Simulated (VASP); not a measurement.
# BeCo (P4mm) in VASP: notebook

The runs below take BeCo through single point, with PBEsol.

All numbers are computed with VASP 6.6.1; they aren't measurements. Logs are shortened: lines on timing, memory, paths and dates and some standing lists are left out, and cuts for length are marked.

**1. The cell of the first run**

Symmetry: P4mm, No. 99, tetragonal system. Conventional cell: a = 2.606 Å, b = 2.606 Å, c = 2.606 Å, α = 90.00°, β = 90.00°, γ = 90.00°. Within 2.8 Å of Be (site symmetry 4mm) lie 8 Co at 2.12 to 2.41 Å and 6 Be at 2.61 Å. Co (site symmetry 4mm) has 8 Be at 2.12 to 2.41 Å and 6 Co at 2.61 Å within 2.8 Å.

**2. Single point, PBEsol, collinear spin, ferromagnetic start (all Be atoms moved -0.250 Å, as atom 1 along Cartesian [0 1 0])**

Input file INCAR:

```
SYSTEM = BeCo
  PREC = Accurate
  ENCUT = 520
  EDIFF = 1E-7
  ISMEAR = 0
  SIGMA = 0.15
  LREAL = .FALSE.
  LASPH = .TRUE.
  NELM = 150
  ALGO = Normal
  ISIF = 2
  LWAVE = .FALSE.
  LCHARG = .FALSE.
  ISPIN = 2
  MAGMOM = 0 0.49
  LORBIT = 11
  LMAXMIX = 4
  GGA = PS
  NBANDS = 16
```

Input file KPOINTS:

```
Automatic mesh
0
G
  18 18 18
  0 0 0
```

Input file POSCAR:

```
BeCo
1.0
    2.6060000000      0.0000000000      0.0000000000
    0.0000000000      2.6060000000      0.0000000000
    0.0000000000      0.0000000000      2.6060000000
Be Co
1 1
Direct
    0.0000000000     -0.0959324635      0.0000000000
    0.5000000000      0.5000000000      0.5000000000
```

Potentials or basis: VASP PAW PBE potentials, release 64 (Be, Co).

Command:

```sh
$ cat potpaw_PBE.64/Be/POTCAR potpaw_PBE.64/Co/POTCAR > POTCAR
$ mpirun -np 1 vasp_std > vasp.out
```

OUTCAR:

```text
SYSTEM = BeCo
   PREC = Accurate
   ENCUT = 520
   EDIFF = 1E-7
   ISMEAR = 0
   LREAL = .FALSE.
   LASPH = .TRUE.
   NELM = 150
   ISIF = 2
   ISPIN = 2
   LORBIT = 11
   GGA = PS

 ion  position               nearest neighbor table
   1  0.000  0.904  0.000-   2 2.12   2 2.12   2 2.12   2 2.12   2 2.41   2 2.41   2 2.41   2 2.41

   2  0.500  0.500  0.500-   1 2.12   1 2.12   1 2.12   1 2.12   1 2.41   1 2.41   1 2.41   1 2.41

  LATTYP: Found a simple cubic cell.
 ALAT       =     2.6060000000

  Lattice vectors:

 A1 = (   2.6060000000,   0.0000000000,   0.0000000000)
 A2 = (   0.0000000000,   2.6060000000,   0.0000000000)
 A3 = (   0.0000000000,   0.0000000000,   2.6060000000)

Analysis of symmetry for initial positions (statically):
=====================================================================
 Subroutine PRICEL returns:
 Original cell was already a primitive cell.

 Routine SETGRP: Setting up the symmetry group for a
 simple cubic supercell.

 Subroutine GETGRP returns: Found  8 space group operations
 (whereof  8 operations were pure point group operations)
 out of a pool of 48 trial point group operations.

The static configuration has the point symmetry C_4v.

Analysis of symmetry for dynamics (positions and initial velocities):
=====================================================================
 Subroutine PRICEL returns:
 Original cell was already a primitive cell.

 Routine SETGRP: Setting up the symmetry group for a
 simple cubic supercell.

 Subroutine GETGRP returns: Found  8 space group operations
 (whereof  8 operations were pure point group operations)
 out of a pool of 48 trial point group operations.

The dynamic configuration has the point symmetry C_4v.

Analysis of structural, dynamic, and magnetic symmetry:
=====================================================================
 Subroutine PRICEL returns:
 Original cell was already a primitive cell.

 Routine SETGRP: Setting up the symmetry group for a
 simple cubic supercell.

 Subroutine GETGRP returns: Found  8 space group operations
 (whereof  8 operations were pure point group operations)
 out of a pool of 48 trial point group operations.

The overall configuration has the point symmetry C_4v.

 Subroutine INISYM returns: Found  8 space group operations
 (whereof  8 operations are pure point group operations),
 and found     1 'primitive' translations

----------------------------------------------------------------------------------------

                                     Primitive cell

  volume of cell :      17.6980

  direct lattice vectors                    reciprocal lattice vectors
     2.606000000  0.000000000  0.000000000     0.383729854  0.000000000  0.000000000
     0.000000000  2.606000000  0.000000000     0.000000000  0.383729854  0.000000000
     0.000000000  0.000000000  2.606000000     0.000000000  0.000000000  0.383729854

  length of vectors
     2.606000000  2.606000000  2.606000000     0.383729854  0.383729854  0.383729854

  position of ions in fractional coordinates (direct lattice)
     0.000000000  0.904067537  0.000000000
     0.500000000  0.500000000  0.500000000

  ion indices of the primitive-cell ions
   primitive index   ion index
                 1           1
                 2           2

----------------------------------------------------------------------------------------

 KPOINTS: Automatic mesh

Automatic generation of k-mesh.
 Grid dimensions read from file:
 generate k-points for:   18   18   18

 Generating k-lattice:

  Cartesian coordinates                     Fractional coordinates (reciprocal lattice)
     0.021318325  0.000000000  0.000000000     0.055555556  0.000000000  0.000000000
     0.000000000  0.021318325  0.000000000     0.000000000  0.055555556  0.000000000
     0.000000000  0.000000000  0.021318325     0.000000000  0.000000000  0.055555556

  Length of vectors
     0.021318325  0.021318325  0.021318325

  Shift w.r.t. Gamma in fractional coordinates (k-lattice)
     0.000000000  0.000000000  0.000000000

 Subroutine IBZKPT returns following result:
 ===========================================

 Found    550 irreducible k-points:

 Following reciprocal coordinates:
            Coordinates               Weight
  0.000000  0.000000  0.000000      1.000000
  0.055556  0.000000  0.000000      4.000000
  0.000000  0.055556  0.000000      2.000000
  0.111111  0.000000  0.000000      4.000000
  0.000000  0.111111  0.000000      2.000000
  0.166667  0.000000  0.000000      4.000000
[... 16 lines left out ...]
  0.000000  0.111111  0.055556      8.000000
  0.055556  0.000000  0.111111      8.000000
 [... further k-points ...]
   k-points           NKPTS =    550   k-points in BZ     NKDIM =    550   number of bands    NBANDS=     16
   number of dos      NEDOS =    301   number of ions     NIONS =      2
   total plane-waves  NPLWV =   8000
   dimension x,y,z NGX =    20 NGY =   20 NGZ =   20
   dimension x,y,z NGXF=    40 NGYF=   40 NGZF=   40
   ions per type =               1   1
   NGX,Y,Z   is equivalent  to a cutoff of  12.76, 12.76, 12.76 a.u.
   NGXF,Y,Z  is equivalent  to a cutoff of  25.52, 25.52, 25.52 a.u.
 SYSTEM =  BeCo
   PREC   = accura    normal or accurate (medium, high low for compatibility)
   ISTART =      0    job   : 0-new  1-cont  2-samecut
   ICHARG =      2    charge: 1-file 2-atom 10-const
   ISPIN  =      2    spin polarized calculation?
   LNONCOLLINEAR =      F non collinear calculations
   LSORBIT =      F    spin-orbit coupling
   LASPH  =      T    aspherical Exc in radial PAW
   ENCUT  =  520.0 eV  38.22 Ry    6.18 a.u.   4.85  4.85  4.85*2*pi/ulx,y,z
   NELM   =    150;   NELMIN=  2; NELMDL= -5     # of ELM steps
   EDIFF  = 0.1E-06   stopping-criterion for ELM
   LREAL  =      F    real-space projection
   EDIFFG = 0.1E-05   stopping-criterion for IOM
   NSW    =      0    number of steps for IOM
   IBRION =     -1    ionic relax: 0-MD 1-quasi-New 2-CG
   NFREE  =      0    steps in history (QN), initial steepest desc. (CG)
   ISIF   =      2    stress and relaxation
   ISYM   =      2    0-nonsym 1-usesym 2-fastsym
   POTIM  = 0.5000    time-step for ionic-motion
   TEBEG  =    0.0;   TEEND  =   0.0 temperature during run
   PSTRESS=    0.0 pullay stress
   NELECT =      11.0000    total number of electrons
   NUPDOWN=      -1.0000    fix difference up-down
   EMIN   =  10.00;   EMAX   =-10.00  energy-range for DOS
   EFERMI =   0.00;   METHOD = LEGACY
   ISMEAR =     0;   SIGMA  =   0.15  broadening in eV -4-tet -1-fermi 0-gaus
   EFERMI_NEDOS =   21; number of points for ismear=-14 and -15
   IALGO  =     38    algorithm
   IMIX   =      4    mixing-type and parameters
     AMIX     =   0.40;   BMIX     =  1.00
     AMIX_MAG =   1.60;   BMIX_MAG =  1.00
  volume/ion in A,a.u.               =       8.85        59.72
  Fermi-wavevector in a.u.,A,eV,Ry     =   1.397112  2.640159 26.557522  1.951923
  Thomas-Fermi vector in A             =   2.520400
   LORBIT       =     11    0 simple, 1 ext, 2 COOP (PROOUT), +10 PAW based schemes
   GGA     = PS    functional components
   LHFCALC =     F    Hartree Fock is set to
   AEXX    =    0.0000 exact exchange contribution
   IVDW    =     0    specifies the selected vdW correction
   LEPSILON=     F    determine dielectric tensor
   LRPA    =     F    only Hartree local field effects (RPA)
 spin polarized calculation
 Gauss-broadening in eV      SIGMA  =   0.15
  energy-cutoff  :      520.00
  volume of cell :       17.70
 maximum number of plane-waves:       488
 NGX is ok and might be reduce to    20
   NGX =  9   NGY =  9   NGZ =  9

 number of electron      10.9999998 magnetization       0.3599987

 Free energy of the ion-electron system (eV)
  ---------------------------------------------------
  ext. energy  EPLUGINS =         0.00000000
  ---------------------------------------------------
  free energy    TOTEN  =       -12.14667212 eV

  energy without entropy =      -12.12491268  energy(sigma->0) =      -12.13579240

 E-fermi :   8.6054     XC(G=0): -12.5845

 val. band max:        8.6050776590   @ k =   0.3889   0.2778   0.5000
 cond. band min:       8.6054556062   @ k =   0.2222   0.1667   0.0000
 fundamental gap:      0.0003779471
 Fermi energy:         8.6054200125

 spin component 1

 k-point     1 :       0.0000    0.0000    0.0000
  band No.  band energies     occupation
      1      -0.8371      1.00000
      2       5.7680      1.00000
      3       5.8023      1.00000
      4       8.3489      0.99221
      5       8.3489      0.99221
      6       8.3592      0.98988
[... 8 lines left out ...]
     15      39.3115      0.00000
     16      39.4075      0.00000

 k-point     2 :       0.0556    0.0000    0.0000
  band No.  band energies     occupation
      1      -0.7743      1.00000
      2       5.7828      1.00000
      3       5.8111      1.00000
      4       8.3012      0.99793
      5       8.3117      0.99719
      6       8.3646      0.98840
[... 8 lines left out ...]
     15      38.1574      0.00000
     16      39.2609      0.00000

 k-point     3 :       0.0000    0.0556    0.0000
  band No.  band energies     occupation
      1      -0.7747      1.00000
      2       5.7769      1.00000
      3       5.8157      1.00000
      4       8.3072      0.99753
      5       8.3072      0.99753
      6       8.3620      0.98913
[... 8 lines left out ...]
     15      38.7800      0.00000
     16      39.0377      0.00000
[... 362 lines left out ...]
 k-point    23 :       0.0000    0.1111    0.0556
  band No.  band energies     occupation
      1      -0.5264      1.00000
      2       5.8155      1.00000
      3       5.8636      1.00000
      4       8.1508      0.99999
      5       8.1850      0.99996
      6       8.3381      0.99414
[... 8 lines left out ...]
     15      37.5860      0.00000
     16      38.0430      0.00000

 k-point    24 :       0.0556    0.0000    0.1111
  band No.  band energies     occupation
      1      -0.5247      1.00000
      2       5.8346      1.00000
      3       5.8490      1.00000
      4       8.1231      1.00000
      5       8.2149      0.99988
      6       8.3378      0.99419
[... 8 lines left out ...]
     15      36.8024      0.00000
     16      38.3507      0.00000

 [... further k-points ...]

 spin component 2

 k-point     1 :       0.0000    0.0000    0.0000
  band No.  band energies     occupation
      1      -0.8296      1.00000
      2       6.0210      1.00000
      3       6.0647      1.00000
      4       8.7666      0.06426
      5       8.7947      0.03714
      6       8.7947      0.03714
[... 8 lines left out ...]
     15      39.3727      0.00000
     16      39.4101      0.00000

 k-point     2 :       0.0556    0.0000    0.0000
  band No.  band energies     occupation
      1      -0.7668      1.00000
      2       6.0359      1.00000
      3       6.0721      1.00000
      4       8.7092      0.16388
      5       8.7552      0.07889
      6       8.8071      0.02862
[... 8 lines left out ...]
     15      38.1908      0.00000
     16      39.2871      0.00000

 k-point     3 :       0.0000    0.0556    0.0000
  band No.  band energies     occupation
      1      -0.7672      1.00000
      2       6.0279      1.00000
      3       6.0787      1.00000
      4       8.7501      0.08621
      5       8.7501      0.08620
      6       8.7696      0.06084
[... 8 lines left out ...]
     15      38.7931      0.00000
     16      39.0952      0.00000
[... 362 lines left out ...]
 k-point    23 :       0.0000    0.1111    0.0556
  band No.  band energies     occupation
      1      -0.5190      1.00000
      2       6.0603      1.00000
      3       6.1269      1.00000
      4       8.5830      0.58361
      5       8.6150      0.46404
      6       8.7487      0.08833
[... 8 lines left out ...]
     15      37.6206      0.00000
     16      38.0796      0.00000

 k-point    24 :       0.0556    0.0000    0.1111
  band No.  band energies     occupation
      1      -0.5173      1.00000
      2       6.0854      1.00000
      3       6.1066      1.00000
      4       8.5172      0.79713
      5       8.6508      0.33437
      6       8.7824      0.04764
[... 8 lines left out ...]
     15      36.8442      0.00000
     16      38.3862      0.00000

 [... further k-points ...]
[... 5 lines left out ...]
  --------------------------------------------------------------------------------------
  -------------------------------------------------------------------------------------
  Total       -0.2257953     -0.8815093     -0.2257953      0.0000000     -0.0000000      0.0000000
  in kB      -20.4410030    -79.8020897    -20.4410030      0.0000000     -0.0000000      0.0000000
  external PRESSURE =     -40.2280319 kB  Pullay stress =       0.0000000 kB

 VOLUME and BASIS-vectors are now :
 -----------------------------------------------------------------------------
  energy-cutoff  :      520.00
  volume of cell :       17.70
      direct lattice vectors                 reciprocal lattice vectors
     2.606000000  0.000000000  0.000000000     0.383729854  0.000000000  0.000000000
     0.000000000  2.606000000  0.000000000     0.000000000  0.383729854  0.000000000
     0.000000000  0.000000000  2.606000000     0.000000000  0.000000000  0.383729854

 POSITION                                       TOTAL-FORCE (eV/Angst)
 -----------------------------------------------------------------------------------
      0.00000      2.35600      0.00000        -0.000000      1.795705      0.000000
      1.30300      1.30300      1.30300         0.000000     -1.795705     -0.000000
 -----------------------------------------------------------------------------------
    total drift:                               -0.000000     -0.000017     -0.000000

  FREE ENERGIE OF THE ION-ELECTRON SYSTEM (eV)
  ---------------------------------------------------
  free  energy   TOTEN  =       -12.1466721189 eV

  energy  without entropy=      -12.1249126763  energy(sigma->0) =      -12.13579240

 total charge

# of ion       s       p       d       tot
------------------------------------------
    1        0.466   0.735   0.000   1.202
    2        0.486   0.563   7.438   8.488
--------------------------------------------------
tot          0.952   1.299   7.438   9.689

 magnetization (x)

# of ion       s       p       d       tot
------------------------------------------
    1       -0.005  -0.016   0.000  -0.021
    2        0.000   0.001   0.382   0.383
--------------------------------------------------
tot         -0.005  -0.015   0.382   0.362
```

Run time: 10 min. Hardware: 1 thread of Oxide Virtual Turin-like, shared host; peak memory 0.3 GiB.

Results:

| Quantity | Value |
| --- | --- |
| Free energy | -12.1467 eV |
| Pressure | -4.0 GPa |
| Largest force | 1.796 eV/Å |
| Net moment | 0.36 μB per cell |
| Site moments | Be -0.02; Co +0.38 μB |
| Valence electrons inside the program's atomic spheres | Be 1.20; Co 8.49 |

Forces on the atoms (eV/Å):
```
Be   0.000  1.796  0.000
Co   0.000 -1.796  0.000
```

Levels at points of the mesh, in eV from the Fermi level:
Spin up:
| k point | band 3 | band 4 | band 5 | band 6 | band 7 | band 8 | band 9 | band 10 |
| --- | --- | --- | --- | --- | --- | --- | --- | --- |
| (0.00, 0.00, 0.00) | -2.80 | -0.26 | -0.26 | -0.25 | 7.71 | 7.71 | 8.30 | 14.65 |
| (0.50, 0.00, 0.00) | -2.31 | -1.47 | -1.31 | -0.14 | 1.21 | 11.64 | 12.52 | 16.11 |
| (0.00, 0.50, 0.00) | -2.34 | -1.39 | -1.39 | -0.15 | 1.34 | 12.17 | 12.17 | 15.60 |
| (0.50, 0.50, 0.00) | -1.14 | -1.04 | -0.95 | -0.88 | 0.45 | 6.16 | 6.84 | 12.69 |
| (0.50, 0.00, 0.50) | -1.63 | -1.63 | -0.57 | -0.57 | 0.44 | 6.28 | 6.98 | 12.95 |
| (0.50, 0.50, 0.50) | -3.87 | 0.49 | 0.50 | 5.64 | 5.64 | 6.60 | 6.77 | 8.26 |
Spin down:
```csv
k point,band 1,band 2,band 3,band 4,band 5,band 6,band 7,band 8,band 9,band 10
"(0.00, 0.00, 0.00)",-9.44,-2.58,-2.54,0.16,0.19,0.19,7.70,7.70,8.30,14.70
"(0.50, 0.00, 0.00)",-5.84,-4.07,-2.03,-1.12,-0.92,0.31,1.51,11.63,12.55,16.09
"(0.00, 0.50, 0.00)",-5.87,-4.08,-2.05,-1.00,-1.00,0.26,1.64,12.19,12.19,15.56
"(0.50, 0.50, 0.00)",-3.98,-2.50,-1.14,-0.84,-0.67,-0.52,0.80,6.32,7.04,12.65
"(0.50, 0.00, 0.50)",-4.05,-2.09,-1.53,-1.53,-0.26,-0.26,0.80,6.45,7.14,12.91
"(0.50, 0.50, 0.50)",-3.68,-3.63,-3.63,0.84,0.85,5.73,5.73,6.69,6.82,8.40
```

Caveat: the cell differs from its parent crystal (all Be atoms moved -0.250 Å, as atom 1 along Cartesian [0 1 0]); the PAW data sets were made with another functional, which shifts forces and pressure a little.

**3. Single point, PBEsol, collinear spin, ferromagnetic start (all Be atoms moved +0.125 Å, as atom 1 along Cartesian [0 1 0])**

Edit INCAR of step 2 so:

```diff
@@ -3,3 +3,3 @@
   ENCUT = 520
-  EDIFF = 1E-7
+  EDIFF = 1E-6
   ISMEAR = 0
```

KPOINTS is that of step 2.

Edit POSCAR of step 2 so:

```diff
@@ -8,3 +8,3 @@
 Direct
-    0.0000000000     -0.0959324635      0.0000000000
+    0.0000000000      0.0479662318      0.0000000000
     0.5000000000      0.5000000000      0.5000000000
```

Potentials or basis: VASP PAW PBE potentials, release 64 (Be, Co).

Command:

```sh
$ cat potpaw_PBE.64/Be/POTCAR potpaw_PBE.64/Co/POTCAR > POTCAR
$ mpirun -np 1 vasp_std > vasp.out
```

Wall time 9.7 min (1 thread of Oxide Virtual Turin-like, shared host); peak memory 0.3 GiB.

The run converged. Its results:

```
Free energy                                           : -12.3168 eV
Pressure                                              : -7.7 GPa
Largest force                                         : 0.917 eV/Å
Net moment                                            : 0.37 μB per cell
Site moments                                          : Be -0.02; Co +0.40 μB
Valence electrons inside the program's atomic spheres : Be 1.18; Co 8.46
```

Forces on the atoms (eV/Å):
```
Be   0.000 -0.917  0.000
Co   0.000  0.917  0.000
```

Stress tensor (GPa, compression positive):
```
-7.23  0.00  0.00
 0.00 -8.69  0.00
 0.00  0.00 -7.23
```

Levels at points of the mesh, in eV from the Fermi level:
Spin up:
| k point | band 4 | band 5 | band 6 | band 7 | band 8 | band 9 |
| --- | --- | --- | --- | --- | --- | --- |
| (0.00, 0.00, 0.00) | -0.25 | -0.25 | -0.25 | 7.68 | 7.68 | 7.83 |
| (0.50, 0.00, 0.00) | -1.43 | -1.39 | -0.15 | 1.21 | 12.17 | 12.44 |
| (0.00, 0.50, 0.00) | -1.41 | -1.41 | -0.16 | 1.24 | 12.35 | 12.35 |
| (0.50, 0.50, 0.00) | -1.16 | -0.99 | -0.97 | 0.44 | 6.23 | 6.97 |
| (0.50, 0.00, 0.50) | -1.42 | -0.82 | -0.82 | 0.43 | 6.27 | 7.00 |
| (0.50, 0.50, 0.50) | 0.48 | 0.48 | 6.22 | 6.22 | 6.66 | 6.99 |
Spin down:
```
           k point  band 1  band 2  band 3  band 4  band 5  band 6  band 7  band 8  band 9  band 10
(0.00, 0.00, 0.00)   -9.48   -2.53   -2.52    0.19    0.20    0.20    7.67    7.67    7.82    15.09
(0.50, 0.00, 0.00)   -5.88   -4.11   -2.01   -1.05   -0.99    0.31    1.52   12.18   12.47    15.61
(0.00, 0.50, 0.00)   -5.88   -4.11   -2.02   -1.02   -1.02    0.29    1.56   12.37   12.37    15.42
(0.50, 0.50, 0.00)   -4.00   -2.26   -1.25   -1.15   -0.58   -0.54    0.80    6.41    7.17    12.50
(0.50, 0.00, 0.50)   -4.02   -2.13   -1.37   -1.37   -0.45   -0.45    0.80    6.44    7.19    12.58
(0.50, 0.50, 0.50)   -3.69   -3.67   -3.67    0.84    0.84    6.30    6.30    6.71    7.14     7.76
```

Caveat: the cell differs from its parent crystal (all Be atoms moved +0.125 Å, as atom 1 along Cartesian [0 1 0]); the PAW data sets were made with another functional, which shifts forces and pressure a little.
